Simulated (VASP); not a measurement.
# GeSb2Te4 (R3m) in VASP: settings compared

Aim: see how the results for GeSb2Te4 move with the level of theory and the settings. Levels: PBE-based global hybrid with 15 % exact exchange, PBE-based global hybrid with 35 % exact exchange, PBE-based global hybrid with 40 % exact exchange, PBE-based global hybrid with 60 % exact exchange. Tasks: single point.

Everything below comes from runs of VASP 6.6.1. Logs are shortened: lines on timing, memory, paths and dates and some standing lists are left out, and cuts for length are marked.

## Step 1: The cell of the first run

It takes space group R3m (No. 160, trigonal). The conventional cell has a = 4.309 Å, b = 4.309 Å, c = 41.691 Å, α = 90.00°, β = 90.00°, γ = 120.00°. Within 3.8 Å of Ge (site symmetry 3m) lie 6 Te at 2.86 to 3.32 Å. Within 4.0 Å of Sb (site symmetry 3m) lie 6 Te at 3.02 to 3.21 Å. Within 4.0 Å of Sb (site symmetry 3m) lie 6 Te at 3.03 to 3.16 Å. Within 3.9 Å of Te (site symmetry 3m) lie 3 Ge at 2.86 Å and 3 Te at 3.80 Å. Te (site symmetry 3m) has 3 Sb at 3.02 Å and 3 Te at 3.80 Å within 4.0 Å. Te (site symmetry 3m) has 6 Sb at 3.16 to 3.21 Å and 12 Te at 4.31 to 4.48 Å within 4.5 Å. Within 4.0 Å of Te (site symmetry 3m) lie 3 Sb at 3.03 Å and 3 Ge at 3.32 Å.

## Step 2: Single point, PBE-based global hybrid with 15 % exact exchange

The input, POSCAR:

```
GeSb2Te4
1.0
    2.1547300807      1.2440339921     13.8970814052
   -2.1547300807      1.2440339921     13.8970814052
    0.0000000000     -2.4880679842     13.8970814052
Ge Sb Te
1 2 4
Direct
    0.5704570000      0.5704570000      0.5704570000
    0.4265280000      0.4265280000      0.4265280000
    0.9979880000      0.9979880000      0.9979880000
    0.8697700000      0.8697700000      0.8697700000
    0.1341650000      0.1341650000      0.1341650000
    0.7113700000      0.7113700000      0.7113700000
    0.2897210000      0.2897210000      0.2897210000
```

The input, INCAR.step1:

```
SYSTEM = GeSb2Te4
  PREC = Accurate
  ENCUT = 520
  EDIFF = 1E-5
  ISMEAR = 0
  SIGMA = 0.01
  LREAL = .FALSE.
  LASPH = .TRUE.
  NELM = 80
  ALGO = Normal
  ISIF = 2
  LWAVE = .TRUE.
  LCHARG = .FALSE.
  NBANDS = 33
  GGA = PE
  LUSENCCL = .FALSE.
```

The input, INCAR.step2:

```
SYSTEM = GeSb2Te4
  PREC = Accurate
  ENCUT = 520
  EDIFF = 1E-7
  ISMEAR = 0
  SIGMA = 0.01
  LREAL = .FALSE.
  LASPH = .TRUE.
  NELM = 80
  ALGO = Normal
  ISIF = 2
  LWAVE = .FALSE.
  LCHARG = .FALSE.
  GGA = PE
  LHFCALC = .TRUE.
  AEXX = 0.15
  PRECFOCK = Fast
  NBANDS = 33
  ISTART = 1
  LUSENCCL = .FALSE.
```

The input, KPOINTS:

```
Automatic mesh
0
G
  4 4 4
  0 0 0
```

Potentials or basis: VASP PAW PBE potentials, release 64 (Ge_d, Sb, Te).

Launch:

```
$ cat potpaw_PBE.64/Ge_d/POTCAR potpaw_PBE.64/Sb/POTCAR potpaw_PBE.64/Te/POTCAR > POTCAR
$ cp INCAR.step1 INCAR
$ mpirun -np 1 vasp_std > vasp.out
$ cp INCAR.step2 INCAR
$ mpirun -np 1 vasp_std > vasp.out
```

OUTCAR:

```text
SYSTEM = GeSb2Te4
   PREC = Accurate
   ENCUT = 520
   EDIFF = 1E-7
   ISMEAR = 0
   LREAL = .FALSE.
   LASPH = .TRUE.
   NELM = 80
   ISIF = 2
   GGA = PE
   LHFCALC = .TRUE.
   AEXX = 0.15
   PRECFOCK = Fast
   ISTART = 1

 ion  position               nearest neighbor table
   1  0.570  0.570  0.570-   4 2.86   4 2.86   4 2.86
   2  0.427  0.427  0.427-   5 3.02   5 3.02   5 3.02   6 3.21   6 3.21   6 3.21
   3  0.998  0.998  0.998-   7 3.03   7 3.03   7 3.03   6 3.16   6 3.16   6 3.16
   4  0.870  0.870  0.870-   1 2.86   1 2.86   1 2.86
   5  0.134  0.134  0.134-   2 3.02   2 3.02   2 3.02
   6  0.711  0.711  0.711-   3 3.16   3 3.16   3 3.16   2 3.21   2 3.21   2 3.21
   7  0.290  0.290  0.290-   3 3.03   3 3.03   3 3.03

  LATTYP: Found a trigonal (rhomboedric) cell.
 ALAT       =    14.1180506401
 COS(alpha) =     0.9534128359

  Lattice vectors:

 A1 = (   2.1547300807,   1.2440339921,  13.8970814052)
 A2 = (  -2.1547300807,   1.2440339921,  13.8970814052)
 A3 = (   0.0000000000,  -2.4880679842,  13.8970814052)

Analysis of symmetry for initial positions (statically):
=====================================================================
 Subroutine PRICEL returns:
 Original cell was already a primitive cell.

 Routine SETGRP: Setting up the symmetry group for a
 trigonal (rhombohedral) supercell.

 Subroutine GETGRP returns: Found  6 space group operations
 (whereof  6 operations were pure point group operations)
 out of a pool of 12 trial point group operations.

The static configuration has the point symmetry C_3v.

Analysis of symmetry for dynamics (positions and initial velocities):
=====================================================================
 Subroutine PRICEL returns:
 Original cell was already a primitive cell.

 Routine SETGRP: Setting up the symmetry group for a
 trigonal (rhombohedral) supercell.

 Subroutine GETGRP returns: Found  6 space group operations
 (whereof  6 operations were pure point group operations)
 out of a pool of 12 trial point group operations.

The dynamic configuration has the point symmetry C_3v.

 Subroutine INISYM returns: Found  6 space group operations
 (whereof  6 operations are pure point group operations),
 and found     1 'primitive' translations

----------------------------------------------------------------------------------------

                                     Primitive cell

[... 100 lines left out ...]
   NUPDOWN=      -1.0000    fix difference up-down
   EMIN   =  10.00;   EMAX   =-10.00  energy-range for DOS
   EFERMI =   0.00;   METHOD = LEGACY
   ISMEAR =     0;   SIGMA  =   0.01  broadening in eV -4-tet -1-fermi 0-gaus
   EFERMI_NEDOS =   21; number of points for ismear=-14 and -15
   IALGO  =     38    algorithm
   IMIX   =      1    mixing-type and parameters
     AMIX     =   0.40;   BMIX     =  1.00
     AMIX_MAG =   1.60;   BMIX_MAG =  1.00
  volume/ion in A,a.u.               =      31.93       215.48
  Fermi-wavevector in a.u.,A,eV,Ry     =   0.980367  1.852625 13.076818  0.961119
  Thomas-Fermi vector in A             =   2.111291
   LORBIT       =      0    0 simple, 1 ext, 2 COOP (PROOUT), +10 PAW based schemes
   GGA     = PE    functional components
   LHFCALC =     T    Hartree Fock is set to
   PRECFOCK=fast      Normal, Fast or Accurate (Low or Medium for compatibility)
   ENCUT4O =  -1.0   cutoff for four orbital integrals eV
   NKREDX  =     1    reduce k-point grid by
   NKREDY  =     1    reduce k-point grid by
   NKREDZ  =     1    reduce k-point grid by
   AEXX    =    0.1500 exact exchange contribution
   HFSCREEN=    0.0000 screening length (either q_TF or 0.3 A-1)
   HFSCREENC=   0.0000 screening length for correlation (either q_TF or 0.3 A-1)
   ENCUTFOCK=  -1.0 apply spherical cutoff to Coloumb kernel
   IVDW    =     0    specifies the selected vdW correction
   LEPSILON=     F    determine dielectric tensor
   LRPA    =     F    only Hartree local field effects (RPA)
 non-spin polarized calculation
 Gauss-broadening in eV      SIGMA  =   0.01
  energy-cutoff  :      520.00
  volume of cell :      223.51
 maximum number of plane-waves:      6038
 NGX is ok and might be reduce to   108
  NGX = 54; NGY = 54; NGZ = 54

 number of electron      47.9999998 magnetization

 Free energy of the ion-electron system (eV)
  ---------------------------------------------------
  ext. energy  EPLUGINS =         0.00000000
  ---------------------------------------------------
  free energy    TOTEN  =       -31.54031894 eV

  energy without entropy =      -31.54031894  energy(sigma->0) =      -31.54031894

 E-fermi :   5.8641     XC(G=0):  -8.0884

 val. band max:        5.7234543106   @ k =   0.5000   0.5000   0.5000
 cond. band min:       6.4167902616   @ k =   0.5000   0.5000   0.0000
 fundamental gap:      0.6933359510
 Fermi energy:         5.8641075073

 k-point     1 :       0.0000    0.0000    0.0000
  band No.  band energies     occupation
      1     -21.1104      2.00000
      2     -21.1104      2.00000
      3     -21.0995      2.00000
      4     -21.0995      2.00000
      5     -21.0963      2.00000
      6      -8.3898      2.00000
[... 457 lines left out ...]
     32       8.5454      0.00000
     33       8.5454      0.00000

------------------------ aborting loop because EDIFF is reached ----------------------------------------

  FORCE on cell =-STRESS in cart. coord.  units (eV):
  Direction    XX          YY          ZZ          XY          YZ          ZX
  --------------------------------------------------------------------------------------
  -------------------------------------------------------------------------------------
  Total       -1.7185194     -1.7185194     -1.6589840     -0.0000000      0.0000000      0.0000000
  in kB      -12.3187046    -12.3187046    -11.8919426     -0.0000000      0.0000000      0.0000000
  external PRESSURE =     -12.1764506 kB  Pullay stress =       0.0000000 kB

 VOLUME and BASIS-vectors are now :
 -----------------------------------------------------------------------------
  energy-cutoff  :      520.00
  volume of cell :      223.51
      direct lattice vectors                 reciprocal lattice vectors
     2.154730081  1.244033992 13.897081405     0.232047626  0.133972759  0.023985852
    -2.154730081  1.244033992 13.897081405    -0.232047626  0.133972759  0.023985852
     0.000000000 -2.488067984 13.897081405     0.000000000 -0.267945519  0.023985852

 POSITION                                       TOTAL-FORCE (eV/Angst)
 -----------------------------------------------------------------------------------
      0.00000      0.00000     23.78306         0.000000      0.000000     -0.305717
      0.00000      0.00000     17.78248         0.000000      0.000000      0.245702
      0.00000      0.00000     41.60736         0.000000      0.000000     -0.253587
      0.00000      0.00000     36.26179         0.000000      0.000000      0.350150
      0.00000      0.00000      5.59351         0.000000      0.000000     -0.340889
      0.00000      0.00000     29.65790         0.000000      0.000000     -0.022872
      0.00000      0.00000     12.07883         0.000000      0.000000      0.327213
 -----------------------------------------------------------------------------------
    total drift:                                0.000000     -0.000000      0.000321

  FREE ENERGIE OF THE ION-ELECTRON SYSTEM (eV)
  ---------------------------------------------------
  free  energy   TOTEN  =       -31.5403189355 eV

  energy  without entropy=      -31.5403189355  energy(sigma->0) =      -31.54031894
```

Run time: 30 min. Hardware: 1 × NVIDIA H100 80GB with 1 thread of AMD EPYC 7R13 (Zen 3), shared host; peak memory 2.4 GiB.

Results:

```
Free energy            : -31.5403 eV
Pressure               : -1.2 GPa
Largest force          : 0.350 eV/Å
Band gap on the k mesh : 0.69 eV (least direct gap 0.71 eV)
```

Forces in eV/Å, atoms in the order of the input:
```
Ge   0.000  0.000 -0.306
Sb   0.000  0.000  0.246
Sb   0.000  0.000 -0.254
Te   0.000  0.000  0.350
Te   0.000  0.000 -0.341
Te   0.000  0.000 -0.023
Te   0.000  0.000  0.327
```

Levels at points of the mesh, in eV from the valence-band top:
| k point | band 22 | band 23 | band 24 | band 25 | band 26 | band 27 |
| --- | --- | --- | --- | --- | --- | --- |
| (0.00, 0.00, 0.00) | -1.55 | -1.07 | -0.13 | 0.82 | 0.86 | 0.86 |
| (0.50, 0.00, 0.00) | -1.84 | -1.53 | -1.17 | 1.10 | 1.36 | 1.61 |
| (0.50, 0.50, 0.00) | -2.23 | -1.60 | -0.55 | 0.69 | 1.27 | 2.16 |
| (0.50, 0.50, 0.50) | -1.43 | -1.35 | 0.00 | 0.71 | 0.75 | 0.75 |

Caveat: the k points lie up to 0.42 Å⁻¹ apart; the PAW data sets were made with another functional, which shifts forces and pressure a little; spin-orbit coupling is left out, which moves the levels of the heavy elements. A k mesh can miss the band edges.

## Step 3: Single point, PBE-based global hybrid with 35 % exact exchange

POSCAR is that of step 2.

The input, INCAR.step1:

```
SYSTEM = GeSb2Te4
PREC = Accurate
ENCUT = 520
EDIFF = 1E-5
ISMEAR = 0
SIGMA = 0.01
LREAL = .FALSE.
LASPH = .TRUE.
NELM = 60
ALGO = Normal
ISIF = 2
LWAVE = .TRUE.
LCHARG = .FALSE.
GGA = PE
NBANDS = 33
LUSENCCL = .FALSE.
```

The input, INCAR.step2:

```
SYSTEM = GeSb2Te4
PREC = Accurate
ENCUT = 520
EDIFF = 1E-6
ISMEAR = 0
SIGMA = 0.01
LREAL = .FALSE.
LASPH = .TRUE.
NELM = 60
ALGO = Normal
ISIF = 2
LWAVE = .FALSE.
LCHARG = .FALSE.
GGA = PE
LHFCALC = .TRUE.
AEXX = 0.35
PRECFOCK = Fast
ISTART = 1
NBANDS = 33
LUSENCCL = .FALSE.
```

The input, KPOINTS:

```
regular mesh
0
G
  4 4 4
  0 0 0
```

Potentials or basis: VASP PAW PBE potentials, release 64 (Ge_d, Sb, Te).

Launch:

```
$ cat potpaw_PBE.64/Ge_d/POTCAR potpaw_PBE.64/Sb/POTCAR potpaw_PBE.64/Te/POTCAR > POTCAR
$ cp INCAR.step1 INCAR
$ mpirun -np 1 vasp_std > vasp.out
$ cp INCAR.step2 INCAR
$ mpirun -np 1 vasp_std > vasp.out
```

It took 24 min on 1 × NVIDIA H100 80GB with 1 thread of AMD EPYC 7R13 (Zen 3), shared host; peak memory 2.4 GiB.

Results (log left out):

| Quantity | Value |
| --- | --- |
| Free energy | -39.6958 eV |
| Pressure | -3.1 GPa |
| Largest force | 0.749 eV/Å |
| Band gap on the k mesh | 1.07 eV |

Forces on the atoms (eV/Å):
```
Ge   0.000  0.000 -0.515
Sb   0.000  0.000  0.467
Sb   0.000  0.000 -0.398
Te   0.000  0.000  0.578
Te   0.000  0.000 -0.749
Te   0.000  0.000 -0.078
Te   0.000  0.000  0.694
```

Stress tensor (GPa, compression positive):
```
-3.18  0.00  0.00
 0.00 -3.18  0.00
 0.00  0.00 -2.89
```

Levels at points of the mesh, in eV from the valence-band top:
| k point | band 20 | band 21 | band 22 | band 23 | band 24 | band 25 | band 26 | band 27 | band 28 | band 29 |
| --- | --- | --- | --- | --- | --- | --- | --- | --- | --- | --- |
| (0.00, 0.00, 0.00) | -1.97 | -1.92 | -1.92 | -1.19 | -0.23 | 1.26 | 1.35 | 1.35 | 2.40 | 2.40 |
| (0.50, 0.00, 0.00) | -3.05 | -2.35 | -2.23 | -1.86 | -1.36 | 1.62 | 1.91 | 2.16 | 3.02 | 3.50 |
| (0.50, 0.50, 0.00) | -3.35 | -3.10 | -2.61 | -1.97 | -0.72 | 1.19 | 1.80 | 2.77 | 3.08 | 3.93 |
| (0.50, 0.50, 0.50) | -1.98 | -1.79 | -1.79 | -1.58 | 0.00 | 1.07 | 1.24 | 1.24 | 2.52 | 2.64 |

Caveat: the k points lie up to 0.42 Å⁻¹ apart; the PAW data sets were made with another functional, which shifts forces and pressure a little; spin-orbit coupling is left out, which moves the levels of the heavy elements. A k mesh can miss the band edges.

## Step 4: Single point, PBE-based global hybrid with 40 % exact exchange

POSCAR is that of step 3.

The input, INCAR.step1:

```
PREC     = Accurate       # precision mode
ENCUT    = 520            # plane-wave cutoff, eV
EDIFF    = 1E-5           # SCF threshold, eV
ISMEAR   = 0              # smearing method
SIGMA    = 0.01           # smearing width, eV
LREAL    = False          # projectors in reciprocal space
LASPH    = True           # aspherical terms in the spheres
NELM     = 60             # most SCF steps
ALGO     = Normal         # electronic algorithm
ISIF     = 2              # what is computed and relaxed
LWAVE    = True           # write WAVECAR
LCHARG   = False          # write CHGCAR
NBANDS   = 33             # bands
GGA      = PE             # functional
LUSENCCL = False
```

The input, INCAR.step2:

```
PREC     = Accurate       # precision mode
ENCUT    = 520            # plane-wave cutoff, eV
EDIFF    = 1E-6           # SCF threshold, eV
ISMEAR   = 0              # smearing method
SIGMA    = 0.01           # smearing width, eV
LREAL    = False          # projectors in reciprocal space
LASPH    = True           # aspherical terms in the spheres
NELM     = 60             # most SCF steps
ALGO     = Normal         # electronic algorithm
ISIF     = 2              # what is computed and relaxed
LWAVE    = False          # write WAVECAR
LCHARG   = False          # write CHGCAR
GGA      = PE             # functional
LHFCALC  = True           # exact exchange
AEXX     = 0.4            # exact-exchange fraction
PRECFOCK = Fast         
NBANDS   = 33             # bands
ISTART   = 1            
LUSENCCL = False
```

The input, KPOINTS:

```
Automatic mesh
0
Gamma
  4 4 4
```

Launch:

```
$ cat potpaw_PBE.64/Ge_d/POTCAR potpaw_PBE.64/Sb/POTCAR potpaw_PBE.64/Te/POTCAR > POTCAR
$ cp INCAR.step1 INCAR
$ mpirun -np 1 vasp_std > vasp.out
$ cp INCAR.step2 INCAR
$ mpirun -np 1 vasp_std > vasp.out
```

It took 24 min on 1 × NVIDIA H100 80GB with 1 thread of AMD EPYC 7R13 (Zen 3), shared host; peak memory 2.3 GiB.

The run converged. Its results:

```yaml
Free_energy: -41.9738 eV
Pressure: -3.6 GPa
Largest_force: 0.866 eV/Å
Band_gap_on_the_k_mesh: 1.19 eV
```

Forces on the atoms (eV/Å):
```
Ge   0.000  0.000 -0.566
Sb   0.000  0.000  0.533
Sb   0.000  0.000 -0.435
Te   0.000  0.000  0.633
Te   0.000  0.000 -0.866
Te   0.000  0.000 -0.096
Te   0.000  0.000  0.796
```

Stress tensor (GPa, compression positive):
```
-3.72  0.00  0.00
 0.00 -3.72  0.00
 0.00  0.00 -3.37
```

Levels at points of the mesh, in eV from the valence-band top:
```tsv
k point	band 20	band 21	band 22	band 23	band 24	band 25	band 26	band 27	band 28	band 29
(0.00, 0.00, 0.00)	-2.05	-1.99	-1.99	-1.19	-0.25	1.39	1.49	1.49	2.57	2.57
(0.50, 0.00, 0.00)	-3.15	-2.43	-2.31	-1.93	-1.39	1.77	2.07	2.32	3.20	3.69
(0.50, 0.50, 0.00)	-3.46	-3.19	-2.69	-2.05	-0.76	1.33	1.95	2.94	3.27	4.12
(0.50, 0.50, 0.50)	-2.03	-1.87	-1.87	-1.62	0.00	1.19	1.38	1.38	2.69	2.81
```

Caveat: the k points lie up to 0.42 Å⁻¹ apart; the PAW data sets were made with another functional, which shifts forces and pressure a little; spin-orbit coupling is left out, which moves the levels of the heavy elements.

[end of part 1 of 2]
